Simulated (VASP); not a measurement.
# Mo18S35F (a cell with a defect) in VASP: single point with PBE

Aim: the single point of Mo18S35F (a cell with a defect) with PBE.

Program: VASP 6.6.1. These are calculated values, not measurements. Logs are shortened: lines on timing, memory, paths and dates and some standing lists are left out, and cuts for length are marked.

### 1 The cell of the first run

The cell holds a defect, 54 atoms: a = 9.367 Å, b = 9.367 Å, c = 12.083 Å, α = 90.00°, β = 90.00°, γ = 120.00°.

### 2 Single point, PBE

INCAR

```
SYSTEM = Mo18S35F
PREC = Accurate ; ENCUT = 520
EDIFF = 1E-6 ; ISMEAR = 0
SIGMA = 0.01 ; LREAL = Auto
LASPH = .TRUE. ; NELM = 120
ALGO = Normal ; ISIF = 2
LWAVE = .FALSE. ; LCHARG = .FALSE.
GGA = PE ; NBANDS = 268
NELECT = 470.0 ; GGA_COMPAT = .FALSE.
```

KPOINTS

```
Automatic mesh
0
Gamma
  1 1 1
  0.25 0.25 0.25
```

POSCAR

```
Mo18S35F
1.0
    9.3669868000      0.0000000800      0.0000000000
   -4.6834934700      8.1120484800      0.0000000000
    0.0000000000      0.0000000000     12.0827026900
Mo S F
18 35 1
Direct
    0.2222222200      0.1111111100      0.2500000000
    0.1111111100      0.2222222200      0.7500000000
    0.2222222200      0.4444444400      0.2500000000
    0.1111111100      0.5555555600      0.7500000000
    0.2222222200      0.7777777800      0.2500000000
    0.1111111100      0.8888888900      0.7500000000
    0.5555555600      0.1111111100      0.2500000000
    0.4444444400      0.2222222200      0.7500000000
    0.5555555600      0.4444444400      0.2500000000
    0.4444444400      0.5555555600      0.7500000000
    0.5555555600      0.7777777800      0.2500000000
    0.4444444400      0.8888888900      0.7500000000
    0.8888888900      0.1111111100      0.2500000000
    0.7777777800      0.2222222200      0.7500000000
    0.8888888900      0.4444444400      0.2500000000
    0.7777777800      0.5555555600      0.7500000000
    0.8888888900      0.7777777800      0.2500000000
    0.7777777800      0.8888888900      0.7500000000
    0.2222222200      0.1111111100      0.6213714200
    0.1111111100      0.2222222200      0.3786285800
    0.2222222200      0.1111111100      0.8786285800
    0.1111111100      0.2222222200      0.1213714200
    0.2222222200      0.4444444400      0.6213714200
    0.1111111100      0.5555555600      0.3786285800
    0.2222222200      0.4444444400      0.8786285800
    0.1111111100      0.5555555600      0.1213714200
    0.2222222200      0.7777777800      0.6213714200
    0.1111111100      0.8888888900      0.3786285800
    0.2222222200      0.7777777800      0.8786285800
    0.1111111100      0.8888888900      0.1213714200
    0.5555555600      0.1111111100      0.6213714200
    0.4444444400      0.2222222200      0.3786285800
    0.5555555600      0.1111111100      0.8786285800
    0.4444444400      0.2222222200      0.1213714200
    0.5555555600      0.4444444400      0.6213714200
    0.5555555600      0.4444444400      0.8786285800
    0.4444444400      0.5555555600      0.1213714200
    0.5555555600      0.7777777800      0.6213714200
    0.4444444400      0.8888888900      0.3786285800
    0.5555555600      0.7777777800      0.8786285800
    0.4444444400      0.8888888900      0.1213714200
    0.8888888900      0.1111111100      0.6213714200
    0.7777777800      0.2222222200      0.3786285800
    0.8888888900      0.1111111100      0.8786285800
    0.7777777800      0.2222222200      0.1213714200
    0.8888888900      0.4444444400      0.6213714200
    0.7777777800      0.5555555600      0.3786285800
    0.8888888900      0.4444444400      0.8786285800
    0.7777777800      0.5555555600      0.1213714200
    0.8888888900      0.7777777800      0.6213714200
    0.7777777800      0.8888888900      0.3786285800
    0.8888888900      0.7777777800      0.8786285800
    0.7777777800      0.8888888900      0.1213714200
    0.4444444400      0.5555555600      0.3786285800
```

Potentials or basis: VASP PAW PBE potentials, release 64 (Mo_sv, S, F).

Started as:

```console
$ cat potpaw_PBE.64/Mo_sv/POTCAR potpaw_PBE.64/S/POTCAR potpaw_PBE.64/F/POTCAR > POTCAR
$ mpirun -np 1 vasp_std > vasp.out
```

OUTCAR:

```text
SYSTEM = Mo18S35F
   PREC = Accurate
   ENCUT = 520
   EDIFF = 1E-6
   ISMEAR = 0
   LREAL = Auto
   LASPH = .TRUE.
   NELM = 120
   ISIF = 2
   GGA = PE
   NELECT = 470.0

 ion  position               nearest neighbor table
   1  0.222  0.111  0.250-  28 2.38  30 2.38  32 2.38  34 2.38  20 2.38  22 2.38  17 3.12   3 3.12
                             5 3.12  13 3.12   9 3.12   7 3.12
   2  0.111  0.222  0.750-  23 2.38  25 2.38  42 2.38  44 2.38  19 2.38  21 2.38  18 3.12   6 3.12
                             8 3.12  14 3.12  10 3.12   4 3.12
   3  0.222  0.444  0.250-  20 2.38  22 2.38  37 2.38  54 2.38  24 2.38  26 2.38  13 3.12   1 3.12
                            15 3.12  11 3.12   5 3.12   9 3.12
   4  0.111  0.556  0.750-  27 2.38  29 2.38  46 2.38  48 2.38  23 2.38  25 2.38  12 3.12   6 3.12
                            10 3.12  16 3.12  14 3.12   2 3.12
   5  0.222  0.778  0.250-  24 2.38  26 2.38  39 2.38  41 2.38  28 2.38  30 2.38   1 3.12  17 3.12
                             7 3.12  15 3.12   3 3.12  11 3.12
   6  0.111  0.889  0.750-  19 2.38  21 2.38  50 2.38  52 2.38  27 2.38  29 2.38   8 3.12  16 3.12
                             4 3.12   2 3.12  12 3.12  18 3.12
   7  0.556  0.111  0.250-  39 2.38  41 2.38  43 2.38  45 2.38  32 2.38  34 2.38  15 3.12   9 3.12
                            11 3.12  13 3.12   5 3.12   1 3.12
   8  0.444  0.222  0.750-  35 2.38  36 2.38  19 2.38  21 2.38  31 2.38  33 2.38   6 3.12  12 3.12
                             2 3.12  16 3.12  10 3.12  14 3.12
   9  0.556  0.444  0.250-  32 2.38  34 2.38  47 2.38  49 2.38  37 2.38  54 2.38   7 3.12  15 3.12
                             1 3.12  17 3.12  11 3.12   3 3.12
  10  0.444  0.556  0.750-  38 2.38  40 2.38  23 2.38  25 2.38  35 2.38  36 2.38  12 3.12   4 3.12
                             2 3.12  18 3.12   8 3.12  16 3.12
  11  0.556  0.778  0.250-  37 2.38  54 2.38  53 2.38  51 2.38  41 2.38  39 2.38  13 3.12   7 3.12
                            17 3.12   3 3.12   9 3.12   5 3.12
[... 48 lines left out ...]
  53  0.778  0.889  0.121-  13 2.38  11 2.38  17 2.38
  54  0.444  0.556  0.379-  11 2.38   3 2.38   9 2.38

  LATTYP: Found a hexagonal cell.
 ALAT       =     9.3669868000
 C/A-ratio  =     1.2899241718

  Lattice vectors:

 A1 = (   9.3669868000,   0.0000000800,   0.0000000000)
 A2 = (  -4.6834934700,   8.1120484800,   0.0000000000)
 A3 = (   0.0000000000,   0.0000000000,  12.0827026900)

Analysis of symmetry for initial positions (statically):
=====================================================================
 Subroutine PRICEL returns:
 Original cell was already a primitive cell.

 Routine SETGRP: Setting up the symmetry group for a
 hexagonal supercell.

 Subroutine GETGRP returns: Found  6 space group operations
 (whereof  2 operations were pure point group operations)
 out of a pool of 24 trial point group operations.

The static configuration has the point symmetry C_1h.
 The point group associated with its full space group is C_3v.

Analysis of symmetry for dynamics (positions and initial velocities):
=====================================================================
 Subroutine PRICEL returns:
 Original cell was already a primitive cell.

 Routine SETGRP: Setting up the symmetry group for a
 hexagonal supercell.

 Subroutine GETGRP returns: Found  6 space group operations
 (whereof  2 operations were pure point group operations)
 out of a pool of 24 trial point group operations.

The dynamic configuration has the point symmetry C_1h.
 The point group associated with its full space group is C_3v.

 Subroutine INISYM returns: Found  6 space group operations
 (whereof  2 operations are pure point group operations),
 and found     1 'primitive' translations

----------------------------------------------------------------------------------------

                                     Primitive cell

  volume of cell :     918.1096

  direct lattice vectors                    reciprocal lattice vectors
     9.366986800  0.000000080  0.000000000     0.106757917  0.061636713  0.000000000
    -4.683493470  8.112048480  0.000000000    -0.000000001  0.123273424  0.000000000
     0.000000000  0.000000000 12.082702690     0.000000000  0.000000000  0.082762940

  length of vectors
     9.366986800  9.366986795 12.082702690     0.123273424  0.123273424  0.082762940

  position of ions in fractional coordinates (direct lattice)
     0.222222220  0.111111110  0.250000000
     0.111111110  0.222222220  0.750000000
     0.222222220  0.444444440  0.250000000
     0.111111110  0.555555560  0.750000000
     0.222222220  0.777777780  0.250000000
     0.111111110  0.888888890  0.750000000
[... 46 lines left out ...]
     0.777777780  0.888888890  0.121371420
     0.444444440  0.555555560  0.378628580

  ion indices of the primitive-cell ions
   primitive index   ion index
                 1           1
                 2           2
                 3           3
                 4           4
                 5           5
                 6           6
[... 46 lines left out ...]
                53          53
                54          54

----------------------------------------------------------------------------------------

 KPOINTS: Automatic mesh

Automatic generation of k-mesh.
 Grid dimensions read from file:
 generate k-points for:    1    1    1

 Generating k-lattice:

  Cartesian coordinates                     Fractional coordinates (reciprocal lattice)
     0.106757917  0.061636713  0.000000000     1.000000000  0.000000000  0.000000000
    -0.000000001  0.123273424  0.000000000     0.000000000  1.000000000  0.000000000
     0.000000000  0.000000000  0.082762940     0.000000000  0.000000000  1.000000000

  Length of vectors
     0.123273424  0.123273424  0.082762940

  Shift w.r.t. Gamma in fractional coordinates (k-lattice)
     0.250000000  0.250000000  0.250000000

 Subroutine IBZKPT returns following result:
 ===========================================

 Found      1 irreducible k-points:

 Following reciprocal coordinates:
            Coordinates               Weight
  0.250000  0.250000  0.250000     12.000000
   k-points           NKPTS =      1   k-points in BZ     NKDIM =      1   number of bands    NBANDS=    268
   number of dos      NEDOS =    301   number of ions     NIONS =     54
   total plane-waves  NPLWV = 441000
   dimension x,y,z NGX =    70 NGY =   70 NGZ =   90
   dimension x,y,z NGXF=   140 NGYF=  140 NGZF=  180
   ions per type =              18  35   1
   NGX,Y,Z   is equivalent  to a cutoff of  12.42, 12.42, 12.38 a.u.
   NGXF,Y,Z  is equivalent  to a cutoff of  24.85, 24.85, 24.77 a.u.
 SYSTEM =  Mo18S35F
   PREC   = accura    normal or accurate (medium, high low for compatibility)
   ISTART =      0    job   : 0-new  1-cont  2-samecut
   ICHARG =      2    charge: 1-file 2-atom 10-const
   ISPIN  =      1    spin polarized calculation?
   LNONCOLLINEAR =      F non collinear calculations
   LSORBIT =      F    spin-orbit coupling
   LASPH  =      T    aspherical Exc in radial PAW
   ENCUT  =  520.0 eV  38.22 Ry    6.18 a.u.  17.42 17.42 22.47*2*pi/ulx,y,z
   NELM   =    120;   NELMIN=  2; NELMDL= -5     # of ELM steps
   EDIFF  = 0.1E-05   stopping-criterion for ELM
   LREAL  =      T    real-space projection
   EDIFFG = 0.1E-04   stopping-criterion for IOM
   NSW    =      0    number of steps for IOM
   IBRION =     -1    ionic relax: 0-MD 1-quasi-New 2-CG
   NFREE  =      0    steps in history (QN), initial steepest desc. (CG)
   ISIF   =      2    stress and relaxation
   ISYM   =      2    0-nonsym 1-usesym 2-fastsym
   POTIM  = 0.5000    time-step for ionic-motion
   TEBEG  =    0.0;   TEEND  =   0.0 temperature during run
   PSTRESS=    0.0 pullay stress
   NELECT =     470.0000    total number of electrons
   NUPDOWN=      -1.0000    fix difference up-down
   EMIN   =  10.00;   EMAX   =-10.00  energy-range for DOS
   EFERMI =   0.00;   METHOD = LEGACY
   ISMEAR =     0;   SIGMA  =   0.01  broadening in eV -4-tet -1-fermi 0-gaus
   EFERMI_NEDOS =   21; number of points for ismear=-14 and -15
   IALGO  =     38    algorithm
   IMIX   =      4    mixing-type and parameters
     AMIX     =   0.40;   BMIX     =  1.00
     AMIX_MAG =   1.60;   BMIX_MAG =  1.00
  volume/ion in A,a.u.               =      17.00       114.74
  Fermi-wavevector in a.u.,A,eV,Ry     =   1.309612  2.474808 23.335124  1.715083
  Thomas-Fermi vector in A             =   2.440199
   LORBIT       =      0    0 simple, 1 ext, 2 COOP (PROOUT), +10 PAW based schemes
   GGA     = PE    functional components
   LHFCALC =     F    Hartree Fock is set to
   AEXX    =    0.0000 exact exchange contribution
   IVDW    =     0    specifies the selected vdW correction
   LEPSILON=     F    determine dielectric tensor
   LRPA    =     F    only Hartree local field effects (RPA)
 non-spin polarized calculation
 Gauss-broadening in eV      SIGMA  =   0.01
  energy-cutoff  :      520.00
  volume of cell :      918.11
 maximum number of plane-waves:     24710
 NGX is ok and might be reduce to    70
   NGX = 35   NGY = 35   NGZ = 45

 number of electron     470.0000020 magnetization

 Free energy of the ion-electron system (eV)
  ---------------------------------------------------
  ext. energy  EPLUGINS =         0.00000000
  ---------------------------------------------------
  free energy    TOTEN  =      -380.53089240 eV

  energy without entropy =     -380.53089240  energy(sigma->0) =     -380.53089240

 E-fermi :   8.8591     XC(G=0): -11.0588

 val. band max:        8.7928068317   @ k =   0.2500   0.2500   0.2500
 cond. band min:       8.9754786274   @ k =   0.2500   0.2500   0.2500
 fundamental gap:      0.1826717957
 Fermi energy:         8.8591290750

 k-point     1 :       0.2500    0.2500    0.2500
  band No.  band energies     occupation
      1     -53.5806      2.00000
      2     -53.5702      2.00000
      3     -53.5652      2.00000
      4     -53.5503      2.00000
      5     -53.5448      2.00000
      6     -53.5408      2.00000
[... 239 lines left out ...]
    246       9.6745      0.00000
    247       9.6965      0.00000
 [bands above 247 left out]

------------------------ aborting loop because EDIFF is reached ----------------------------------------

  FORCE on cell =-STRESS in cart. coord.  units (eV):
  Direction    XX          YY          ZZ          XY          YZ          ZX
  --------------------------------------------------------------------------------------
  -------------------------------------------------------------------------------------
  Total       52.6799081     52.6799080     60.1777892     -0.0000000      0.0000000      0.0000000
  in kB       91.9308030     91.9308029    105.0152266     -0.0000000      0.0000000      0.0000000
  external PRESSURE =      96.2922775 kB  Pullay stress =       0.0000000 kB

 VOLUME and BASIS-vectors are now :
 -----------------------------------------------------------------------------
  energy-cutoff  :      520.00
  volume of cell :      918.11
      direct lattice vectors                 reciprocal lattice vectors
     9.366986800  0.000000080  0.000000000     0.106757917  0.061636713  0.000000000
    -4.683493470  8.112048480  0.000000000    -0.000000001  0.123273424  0.000000000
     0.000000000  0.000000000 12.082702690     0.000000000  0.000000000  0.082762940

 POSITION                                       TOTAL-FORCE (eV/Angst)
 -----------------------------------------------------------------------------------
      1.56116      0.90134      3.02068        -0.000000      0.119640      0.100237
     -0.00000      1.80268      9.06203         0.021321      0.028940      0.024440
     -0.00000      3.60535      3.02068         0.625219      0.360970     -0.209743
     -1.56116      4.50669      9.06203         0.035723      0.003995      0.024440
     -1.56116      6.30937      3.02068         0.103611     -0.059820      0.100237
     -3.12233      7.21071      9.06203        -0.000000     -0.000000     -0.033466
[... 46 lines left out ...]
      3.12233      7.21071      1.46649        -0.310884     -0.032687     -0.417074
      1.56116      4.50669      4.57486        -0.000000     -0.000000     -0.085747
 -----------------------------------------------------------------------------------
    total drift:                               -0.003132      0.001808      0.005427

  FREE ENERGIE OF THE ION-ELECTRON SYSTEM (eV)
  ---------------------------------------------------
  free  energy   TOTEN  =      -380.5308923972 eV

  energy  without entropy=     -380.5308923972  energy(sigma->0) =     -380.53089240
```

Run time: 9.5 min. Hardware: 1 thread of Intel Xeon Platinum 8375C at 2.90GHz (Ice Lake), shared host; peak memory 0.92 GiB.

What came out:

```yaml
Free_energy: -380.5309 eV
Largest_force: 0.752 eV/Å
```

Forces on the atoms (eV/Å):
```
Mo   0.000  0.120  0.100
Mo   0.021  0.029  0.024
Mo   0.625  0.361 -0.210
Mo   0.036  0.004  0.024
Mo   0.104 -0.060  0.100
Mo   0.000  0.000 -0.033
Mo   0.212  0.123 -0.243
Mo  -0.021  0.029  0.024
Mo  -0.625  0.361 -0.210
Mo   0.000  0.000 -0.025
Mo   0.000 -0.722 -0.210
Mo   0.014 -0.033  0.024
Mo  -0.212  0.123 -0.243
Mo   0.000  0.000  0.014
Mo   0.000 -0.245 -0.243
Mo  -0.036  0.004  0.024
Mo  -0.104 -0.060  0.100
Mo  -0.014 -0.033  0.024
S    0.000  0.007 -0.572
S    0.273  0.233  0.618
S    0.000 -0.014  0.533
S   -0.127  0.286 -0.417
S    0.039  0.022 -0.609
S    0.338  0.120  0.618
S    0.016  0.009  0.563
S    0.184 -0.253 -0.417
S    0.006 -0.004 -0.572
S    0.000  0.000  0.463
S   -0.012  0.007  0.533
S    0.000  0.000 -0.490
S   -0.013 -0.008 -0.565
S   -0.273  0.233  0.618
S    0.005  0.003  0.541
S    0.127  0.286 -0.417
S   -0.039  0.022 -0.609
S   -0.016  0.009  0.563
S    0.000  0.000  0.044
S    0.000 -0.045 -0.609
S    0.065 -0.353  0.618
S    0.000 -0.018  0.563
S    0.311 -0.033 -0.417
S    0.013 -0.008 -0.565
S    0.000  0.000  0.472
S   -0.005  0.003  0.541
S    0.000  0.000 -0.325
S    0.000  0.015 -0.565
S   -0.338  0.120  0.618
S    0.000 -0.006  0.541
S   -0.184 -0.253 -0.417
S   -0.006 -0.004 -0.572
S   -0.065 -0.353  0.618
S    0.012  0.007  0.533
S   -0.311 -0.033 -0.417
F    0.000  0.000 -0.086
```

Levels at points of the mesh, in eV from the Fermi level:
```tsv
k point	band 231	band 232	band 233	band 234	band 235	band 236	band 237	band 238	band 239	band 240
(0.25, 0.25, 0.25)	-1.95	-1.81	-1.72	-1.49	-0.07	0.12	0.21	0.30	0.37	0.43
```

Caveat: the k points lie up to 0.77 Å⁻¹ apart; the cell carries a net charge on a neutralising background, which shifts energy and pressure; the cell is charged against a uniform background, so pressure and absolute levels hang on convention.
